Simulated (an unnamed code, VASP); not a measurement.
# Zn25Ge18O61 (glassy 58ZnO-42GeO2 (mol %)): VASP beside the unnamed code

Aim: how closely do two programs agree when they are given the same cell, functional and k mesh? The cell is taken from a series of runs on this material, whose earlier steps may have relaxed, scaled, displaced or heated it; both programs get it as it stands.

Calculated with the unnamed code; plane waves, with VASP 6.6.1 beside it; LDA.

### Step 1. The structure

The cell holds 104 atoms: 25 Zn, 18 Ge and 61 O. Its edges and angles: a = 11.290 Å, b = 11.290 Å, c = 11.290 Å, α = 90.0°, β = 90.0°, γ = 90.0°. As first built, before any earlier steps moved the atoms or strained the cell (in the runner's words): 104 atoms (25 Zn, 18 Ge, 61 O) placed at random at 4.35 g/cm^3, melted at 4000 K for 10 ps at fixed volume with the Morse and Coulomb pair potential with partial charges (Pedone, Malavasi, Menziani, Cormack and Segre, J. Phys. Chem. B 110, 11780 (2006)). Quenched from 4000 K to 300 K at 200 K/ps and fixed volume, held 10 ps at zero pressure.

### Step 2. VASP: single point, LDA, pair 1

A single point takes one fixed geometry, so differences don't come from the geometry; what else differs is listed under the comparison.

Lines of VASP's logs that name or quote its potential files are left out.

INCAR

```
SYSTEM = Zn25Ge18O61
PREC = Accurate
ENCUT = 600
EDIFF = 1E-06
NELM = 120
ISMEAR = 0
SIGMA = 0.01
LREAL = Auto
ALGO = Normal
GGA = PW92
NBANDS = 536
LORBIT = 11
LWAVE = .FALSE.
LCHARG = .FALSE.
ISIF = 2
LASPH = .TRUE.
GGA_COMPAT = .FALSE.
EFERMI = MIDGAP
NCORE = 2
```

POSCAR

```
Zn25Ge18O61
1.0
   11.2896400000      0.0000000000      0.0000000000
    0.0000000000     11.2896400000      0.0000000000
    0.0000000000      0.0000000000     11.2896400000
Zn Ge O
25 18 61
Direct
    0.2883500000      0.8076500000      0.1279400000
    0.8644100000      0.5613800000      0.0436400000
    0.2695600000      0.4156500000      0.6759300000
    0.2967500000      0.9449000000      0.8752700000
    0.9636500000      0.4897400000      0.7520200000
    0.3943200000      0.2543000000      0.5012200000
    0.7168400000      0.9465100000      0.7791200000
    0.8422500000      0.2467200000      0.5563400000
    0.6873200000      0.3581400000      0.6962400000
    0.9261200000      0.4511900000      0.2722900000
    0.0118900000      0.9434300000      0.1524800000
    0.0938500000      0.2569400000      0.7717100000
    0.1568400000      0.1286700000      0.5636100000
    0.1526800000      0.8441800000      0.6481400000
    0.9526600000      0.1453900000      0.3623600000
    0.6506100000      0.7066500000      0.8148100000
    0.1779100000      0.3499800000      0.1974400000
    0.4450600000      0.7131900000      0.3501000000
    0.3692200000      0.7189100000      0.6967700000
    0.9232700000      0.8457600000      0.8892400000
    0.8046500000      0.5199800000      0.5517500000
    0.4366500000      0.4479200000      0.3376900000
    0.6143400000      0.7937400000      0.5454300000
    0.1048500000      0.3357800000      0.4567200000
    0.1690900000      0.1704500000      0.0209700000
    0.7034100000      0.6046700000      0.3199600000
    0.2201100000      0.1085100000      0.2955500000
    0.5062900000      0.5118500000      0.6525200000
    0.9083300000      0.7644400000      0.6527400000
    0.5370900000      0.4118000000      0.9314000000
[... 68 atom lines left out ...]
    0.8820100000      0.8460200000      0.0544100000
    0.8532200000      0.3860300000      0.6614200000
    0.2877100000      0.1063000000      0.9123000000
    0.4288500000      0.3720100000      0.6133400000
    0.2132300000      0.2452700000      0.6685100000
    0.2313800000      0.5723600000      0.0065000000
```

KPOINTS

```
Automatic mesh
0
Gamma
1 1 1
0 0 0
```

Potentials, in the order of the species: Zn, Ge_d and O (LDA family, release 64).

Command:

```sh
mpirun -np 8 vasp_gam
```

Numbers of over 12 decimals in the logs are rounded to 6 here.

Output:

```text
[banner, memory and clock lines left out]
running    8 mpi-ranks, on    1 nodes
[...]
|                                                                             |
|               ----> ADVICE to this user running VASP <----                  |
|                                                                             |
|     You enforced a specific xc type in the INCAR file but a different       |
|     [... a line on the potential file left out ...]
|     I HOPE YOU KNOW WHAT YOU ARE DOING!                                     |
|                                                                             |

 LDA part: xc-table for (Slater(with rela. corr.)+PW92), standard interpolation
 POSCAR, INCAR and KPOINTS ok, starting setup
[...]
entering main loop
       N       E                     dE             d eps       ncg     rms          rms(c)
DAV:   1     0.268956186670E+05    0.26896E+05   -0.36768E+05  1232   0.430E+03
DAV:   2     0.647212147471E+04   -0.20423E+05   -0.19219E+05  1072   0.119E+03
DAV:   3     0.360885817086E+03   -0.61112E+04   -0.57288E+04  1120   0.415E+02
DAV:   4    -0.664521972003E+03   -0.10254E+04   -0.10015E+04  1168   0.184E+02
[...]
DAV:  20    -0.638173942215E+03    0.21018E-05   -0.47326E-05  1336   0.195E-02    0.144E-02
DAV:  21    -0.638173940717E+03    0.14983E-05   -0.14298E-05  1400   0.149E-02    0.753E-03
DAV:  22    -0.638173940200E+03    0.51697E-06   -0.73345E-06  1264   0.125E-02
   1 F= -.63817394E+03 E0= -.63817394E+03  d E =0.000000E+00
```

Parts of OUTCAR (step 2):

```text
  Total      -35.7185087    -18.2630103    -14.2117297     -8.3481946     -8.0180837     -6.1124219
  in kB      -39.7707353    -20.3349292    -15.8240352     -9.2952883     -8.9277268     -6.8058696
  external PRESSURE =     -25.3098999 kB  Pullay stress =       0.0000000 kB

 POSITION                                       TOTAL-FORCE (eV/Angst)
 -----------------------------------------------------------------------------------
      3.25537      9.11808      1.44440        -0.005381      0.022400      0.017153
      9.75888      6.33778      0.49268        -0.024502      0.034979     -0.013375
      3.04324      4.69254      7.63101        -0.044928     -0.001268      0.033225
      3.35020     10.66758      9.88148         0.010425      0.010956      0.068418
     10.87926      5.52899      8.49004        -0.003973     -0.014151      0.003537
      4.45173      2.87096      5.65859        -0.044179     -0.034358     -0.012217
      8.09287     10.68576      8.79598        -0.001578      0.021099      0.006242
      9.50870      2.78538      6.28088        -0.006560     -0.029835      0.031432
      7.75960      4.04327      7.86030         0.004026     -0.028392      0.039039
[...]
8.57098      7.54769      2.14729         0.024766     -0.031194     -0.005464
      0.47191      0.59293      0.18323         0.050175     -0.047582      0.018719
      1.98969      5.25736      5.98306        -0.030308     -0.048783      0.048709
      0.24126      9.08602      8.59379         0.104300      0.003026      0.007026
[...]
-----------------------------------------------------------------------------------
    total drift:                               -0.002160     -0.014088      0.002663

  FREE ENERGIE OF THE ION-ELECTRON SYSTEM (eV)
  ---------------------------------------------------
  free  energy   TOTEN  =      -638.1739402001 eV

  energy  without entropy=     -638.1739402001  energy(sigma->0) =     -638.17394020

[... 3 further parts left out ...]
[key lines of the parts left out:]
E-fermi :   1.5927
```

The run ends at a pressure of -2.53 GPa, with forces up to 0.16 eV/Å.

### Step 3. The unnamed code: single point, LDA, pair 1

The unnamed code runs on its default PAW (the set named soft_2) files.

The same cell, functional (in two slightly different forms) and mesh now go to the unnamed code, which takes its cutoff from its data sets.

input.yaml

```yaml
crystal:
  lattice:
    - [11.28964, 0.0, 0.0]
    - [0.0, 11.28964, 0.0]
    - [0.0, 0.0, 11.28964]
  atoms:
    - { symbol: Zn, position: [0.28835, 0.80765, 0.12794] }
    - { symbol: Zn, position: [0.86441, 0.56138, 0.04364] }
    - { symbol: Zn, position: [0.26956, 0.41565, 0.67593] }
    - { symbol: Zn, position: [0.29675, 0.9449, 0.87527] }
    - { symbol: Zn, position: [0.96365, 0.48974, 0.75202] }
    - { symbol: Zn, position: [0.39432, 0.2543, 0.50122] }
    - { symbol: Zn, position: [0.71684, 0.94651, 0.77912] }
    - { symbol: Zn, position: [0.84225, 0.24672, 0.55634] }
    - { symbol: Zn, position: [0.68732, 0.35814, 0.69624] }
    - { symbol: Zn, position: [0.92612, 0.45119, 0.27229] }
    - { symbol: Zn, position: [0.01189, 0.94343, 0.15248] }
    - { symbol: Zn, position: [0.09385, 0.25694, 0.77171] }
    - { symbol: Zn, position: [0.15684, 0.12867, 0.56361] }
    - { symbol: Zn, position: [0.15268, 0.84418, 0.64814] }
    - { symbol: Zn, position: [0.95266, 0.14539, 0.36236] }
    - { symbol: Zn, position: [0.65061, 0.70665, 0.81481] }
    - { symbol: Zn, position: [0.17791, 0.34998, 0.19744] }
    - { symbol: Zn, position: [0.44506, 0.71319, 0.3501] }
    - { symbol: Zn, position: [0.36922, 0.71891, 0.69677] }
    - { symbol: Zn, position: [0.92327, 0.84576, 0.88924] }
    - { symbol: Zn, position: [0.80465, 0.51998, 0.55175] }
    - { symbol: Zn, position: [0.43665, 0.44792, 0.33769] }
    - { symbol: Zn, position: [0.61434, 0.79374, 0.54543] }
    - { symbol: Zn, position: [0.10485, 0.33578, 0.45672] }
    - { symbol: Zn, position: [0.16909, 0.17045, 0.02097] }
    - { symbol: Ge, position: [0.70341, 0.60467, 0.31996] }
    - { symbol: Ge, position: [0.22011, 0.10851, 0.29555] }
    - { symbol: Ge, position: [0.50629, 0.51185, 0.65252] }
    - { symbol: Ge, position: [0.90833, 0.76444, 0.65274] }
    - { symbol: Ge, position: [0.53709, 0.4118, 0.9314] }
[... 68 atom lines left out ...]
    - { symbol: O, position: [0.88201, 0.84602, 0.05441] }
    - { symbol: O, position: [0.85322, 0.38603, 0.66142] }
    - { symbol: O, position: [0.28771, 0.1063, 0.9123] }
    - { symbol: O, position: [0.42885, 0.37201, 0.61334] }
    - { symbol: O, position: [0.21323, 0.24527, 0.66851] }
    - { symbol: O, position: [0.23138, 0.57236, 0.0065] }
kpoints:
  mp_grid: { grid: [1, 1, 1] }
hamiltonian:
  xc: lda
scf:
  occupations: { method: fixed }
output:
  forces: true
  stress: true
  populations: true
  dos:
    method: { smearing: { sigma: 0.15 } }
    de: 0.1
    projected: { site_lists: { Ge: [Ge], O: [O], Zn: [Zn] } }
  eigenvalues: true
  write_density: true
  write_potential: true
  volumetric_format: npy
```

Command:

```sh
dft run input.yaml --threads 4 --pin off --max-ram 8192MiB --backend cpu --events-out ev --progress --plain --runs-dir out
```

Output:

```text
Engine: dft, x86_64-unknown-linux-gnu
Pseudopotentials: kind: paw
Pseudopotential: Zn, paw, valence charge 12, recommended cutoff 420 eV (normal), Zn.paw
Pseudopotential: Ge, paw, valence charge 14, recommended cutoff 420 eV (normal), Ge.paw
Pseudopotential: O, paw, valence charge 6, recommended cutoff 420 eV (normal), O.paw
Functional definition: SPW92
  exchange = slater_x
  correlation = pw_c
Crystal: 104 atoms, lattice volume = 1438.932 Å³
Basis set: ecut = 420 eV, 28113 PW (Γ)
Bands: 563, of which v1, the nominal top of the filled ones, is band 459 counted from 1 (458 counted from 0)
Symmetry: 1 space group operations
Space group: P1 (ITA 1), of the structure as read, at distance tolerance 1.1e-4 Å
k-points: 1
Non-local potential: Zn, projectors of the file, l = 0: 2, l = 1: 2, l = 2: 3, l = 3: 1
Non-local potential: Ge, projectors of the file, l = 0: 2, l = 1: 2, l = 2: 3, l = 3: 1
Non-local potential: O, projectors of the file, l = 0: 2, l = 1: 2, l = 2: 1
PAW form: soft (Blöchl's): semilocal exchange-correlation on the pseudo side does not see the compensation charge
PAW frozen core: Zn, regenerated for the run's functional, and the local potential with it (the file was generated under x = pbe(κ = 0.804, μ = 0.219515), c = pbe(β = 0.066725))
PAW frozen core: Ge, regenerated for the run's functional, and the local potential with it (the file was generated under x = pbe(κ = 0.804, μ = 0.219515), c = pbe(β = 0.066725))
PAW frozen core: O, regenerated for the run's functional, and the local potential with it (the file was generated under x = pbe(κ = 0.804, μ = 0.219515), c = pbe(β = 0.066725))
PAW one-centre angular grid: Zn, 590 points (default); XC on 64 Gauss nodes
PAW one-centre angular grid: Ge, 590 points (default); XC on 64 Gauss nodes
PAW one-centre angular grid: O, 110 points (default); XC on 64 Gauss nodes
Initial density: superposition of atomic densities (neutral atoms: chi_scale 0, normalization atom), corrected by the library's trained network
Initial wavefunctions: pseudopotential atomic-orbital guess
Functional: x = slater, c = lda
SCF iter   1: F=—  HF=-190905.990310 eV  |F-HF|=—  |Δ(HF+E_count)|=         —  Δρ=1.60e-2  dr2=3.30e0  ethr=1.77e-3  ⟨swp⟩=5.0  Hψ=1925  notcnv=0  defer=101
preconditioner: auto → Resta (q_TF=auto, 2.531 Å⁻¹)  ε∞=4.2  [insulator: Δε(μ)=1.083 eV  Ē_g=16.534 eV  n_scr=388 (ndim 8)  ℏωp=29.7 eV  f_vac=0.189  ε∞_Penn≈4.2]
SCF iter   2: F=—  HF=-190905.093049 eV  |F-HF|=—  |Δ(HF+E_count)|=   8.97e-1  Δρ=3.81e-3  dr2=1.14e-1  ethr=3.60e-4  ⟨swp⟩=2.0  Hψ=965  notcnv=0  defer=101
SCF iter   3: F=—  HF=-190905.061418 eV  |F-HF|=—  |Δ(HF+E_count)|=   3.16e-2  Δρ=1.87e-3  dr2=4.36e-2  ethr=1.24e-5  ⟨swp⟩=3.0  Hψ=783  notcnv=0  defer=102
SCF iter   4: F=—  HF=-190905.050330 eV  |F-HF|=—  |Δ(HF+E_count)|=   1.11e-2  Δρ=8.55e-4  dr2=9.91e-3  ethr=4.75e-6  ⟨swp⟩=2.0  Hψ=783  notcnv=0  defer=102
SCF iter   5: F=—  HF=-190905.047252 eV  |F-HF|=—  |Δ(HF+E_count)|=   3.08e-3  Δρ=1.92e-4  dr2=7.69e-4  ethr=1.08e-6  ⟨swp⟩=2.0  Hψ=786  notcnv=0  defer=102
SCF iter   6: F=—  HF=-190905.047267 eV  |F-HF|=—  |Δ(HF+E_count)|=   1.57e-5  Δρ=1.29e-4  dr2=2.36e-4  ethr=8.38e-8  ⟨swp⟩=2.0  Hψ=923  notcnv=0  defer=100
SCF iter   7: F=—  HF=-190905.047235 eV  |F-HF|=—  |Δ(HF+E_count)|=   3.19e-5  Δρ=4.21e-5  dr2=2.64e-5  ethr=2.58e-8  ⟨swp⟩=2.0  Hψ=886  notcnv=0  defer=98
SCF iter   8: F=—  HF=-190905.045090 eV  |F-HF|=—  |Δ(HF+E_count)|=   2.14e-3  Δρ=1.97e-5  dr2=6.80e-6  ethr=2.87e-9  ⟨swp⟩=2.0  Hψ=1022  notcnv=0  defer=98
SCF iter   9: F=—  HF=-190905.045093 eV  |F-HF|=—  |Δ(HF+E_count)|=   2.54e-6  Δρ=8.80e-6  dr2=1.46e-6  ethr=7.40e-10  ⟨swp⟩=2.0  Hψ=777  notcnv=0  defer=98
SCF iter  10: F=—  HF=-190905.045094 eV  |F-HF|=—  |Δ(HF+E_count)|=   6.75e-7  Δρ=8.40e-6  dr2=8.57e-7  ethr=1.59e-10  ⟨swp⟩=2.0  Hψ=924  notcnv=0  defer=98
SCF iter  11: F=-190905.045094 eV  HF=-190905.045094 eV  |F-HF|=7.08e-8  |Δ(HF+E_count)|=   1.47e-7  Δρ=1.67e-6  dr2=7.09e-8  ethr=1.09e-11  ⟨swp⟩=15.0  Hψ=4648  notcnv=0
SCF 1 converged in 11 iterations: F = -190905.045094 eV  dr2 = 7.09e-8
  greatest PAW one-centre occupation: 0.999 electrons in one spin orbital (limit 2), on the Ge atom at site 28 (counted from 0), in its partial waves of l = 2
SCF converged after 11 iterations
Free energy (F): -190905.045094 eV
Harris-Foulkes:  -190905.045094 eV  (|F-HF|=7.08e-8)
Internal energy: -190905.045094 eV  (E = F + TS)
E sigma→0 (E₀):  -190905.045094 eV
Fermi energy:    5.055933 eV
--- Per-component energies (eV) ---
  E_band       = -4614.988426
  E_kinetic    = 15908.406182
  E_local      = -131108.620824  (includes V_loc(G=0)·N_el)
  E_nonlocal   = 26323.905279
  E_hartree    = 55320.160292
  E_xc         = -9088.275466
  E_vxc        = -8107.467857  (∫ρ·V_xc dr)
  E_paw        = -88052.716317  (= ΣΔE_a)
[...]
atom  93  O      0.00291682    -0.00958816     0.02139259
  atom  94  O     -0.01456978    -0.02156016    -0.00206390
  atom  95  O     -0.00638472    -0.00083529    -0.00744357
  atom  96  O     -0.00056799     0.00241062    -0.00774868
  atom  97  O      0.00079659     0.00029464     0.00148092
  atom  98  O      0.00753524     0.00293412    -0.00799443
  atom  99  O     -0.00624868     0.00768530     0.00611140
  atom 100  O     -0.00144973     0.00273163    -0.00333631
  atom 101  O     -0.00048789     0.00280091     0.00072581
  atom 102  O      0.00626141    -0.00000691     0.00194552
  atom 103  O      0.00225904    -0.00645733    -0.00147727
  atom 104  O      0.00866504    -0.00413555    -0.00127432
  max |Σ_I F_I| component: 7.48e-5 eV/Å
--- Stress (GPa, compression-positive) ---
       -4.758195      -0.881063      -0.653920
       -0.881063      -2.811236      -0.930436
       -0.653920      -0.930436      -2.290570
  P = ⅓ Tr σ = -3.2867 GPa (-32.867 kbar)
--- Band table (eV) ---
  k-point 0: bands = [... 455 lower, 4.4624, 4.5422, 4.7172, 5.0559, 6.1171, 7.8526, 7.9906, 8.0710, ... 100 higher]
--- Löwdin populations: 104 sites ---
  site symbol       q [e]
     0     Zn     10.5276
     1     Zn     10.5108
     2     Zn     10.5269
     3     Zn     10.5490
     4     Zn     10.5416
     5     Zn     10.5272
     6     Zn     10.5139
     7     Zn     10.5496
     8     Zn     10.5291
     9     Zn     10.5324
    10     Zn     10.5232
    11     Zn     10.6044
    12     Zn     10.5580
    13     Zn     10.5075
    14     Zn     10.5552
    15     Zn     10.5440
    16     Zn     10.5311
    17     Zn     10.5174
    18     Zn     10.5343
    19     Zn     10.5448
    20     Zn     10.5481
    21     Zn     10.5277
    22     Zn     10.5303
    23     Zn     10.5768
[...]
96      O      6.9494
    97      O      6.7136
    98      O      6.9297
    99      O      7.2184
   100      O      6.9643
   101      O      6.9974
   102      O      7.1910
   103      O      6.7268
  spilling = 0.007190 (of n_electrons = 918.000000)
```

It took 24 s on 4 threads of Intel Xeon Platinum 8375C at 2.90GHz (Ice Lake), shared host; peak memory 2.3 GiB.

The column dr2 measures how far the density is from self-consistency, as an energy; F and HF (Harris–Foulkes) agree once it is small.

### Step 4. Comparison

Known differences besides the potentials themselves: fixed occupations in the unnamed code, narrow Gaussian smearing in VASP; the cutoff is 420 eV in the unnamed code and 600 eV in VASP (PREC = Accurate, projectors in real space); VASP's log shows a relativistic correction to its local exchange, the unnamed code's none. Total energies have different zeros and are not compared.

Compared:

```tsv
quantity	unnamed code	VASP	difference
pressure (GPa)	-3.29	-2.53	-0.76
gap on the k mesh (eV)	1.061	1.046	+0.015
```

Forces on 7 of the 104 atoms, those with the largest forces and the largest differences (eV/Å; atoms numbered as in POSCAR):

```tsv
atom	unnamed code x, y, z	VASP x, y, z
O56	0.004, 0.014, 0.005	0.024, -0.098, -0.054
O64	0.010, 0.005, -0.004	-0.085, 0.107, -0.023
O71	-0.002, 0.009, 0.001	-0.081, -0.012, 0.082
O72	0.002, -0.007, -0.009	-0.005, -0.095, -0.076
O78	-0.008, -0.002, 0.007	-0.085, -0.080, -0.005
O93	0.003, -0.010, 0.021	-0.020, -0.081, 0.080
O103	0.002, -0.006, -0.001	0.147, 0.001, -0.055
```

The forces differ by 40 meV/Å r.m.s., where the r.m.s. force is 0.008 eV/Å in the unnamed code and 0.041 eV/Å in VASP: the atoms lie near their places of rest in the unnamed code, so a percentage would say little (all taken over all components). A gap on the mesh is an upper bound, since the band edges may lie between its points.

[end of part 1 of 2]

[Lines on the potential files, build, host, timing and source positions are cut from VASP's logs without a mark.]

[Logs are printed without paths, hosts, clocks, repeated set-up lines and the standing remarks that a program may print on its own settings, such as how far it seeks lower states.]

[Hosts, paths, dates, database ids (printed as entryN), source tags and the programs' standing remarks are cut or masked in the printed files.]

[VASP runs that did not converge can be left out without a line of their own.]
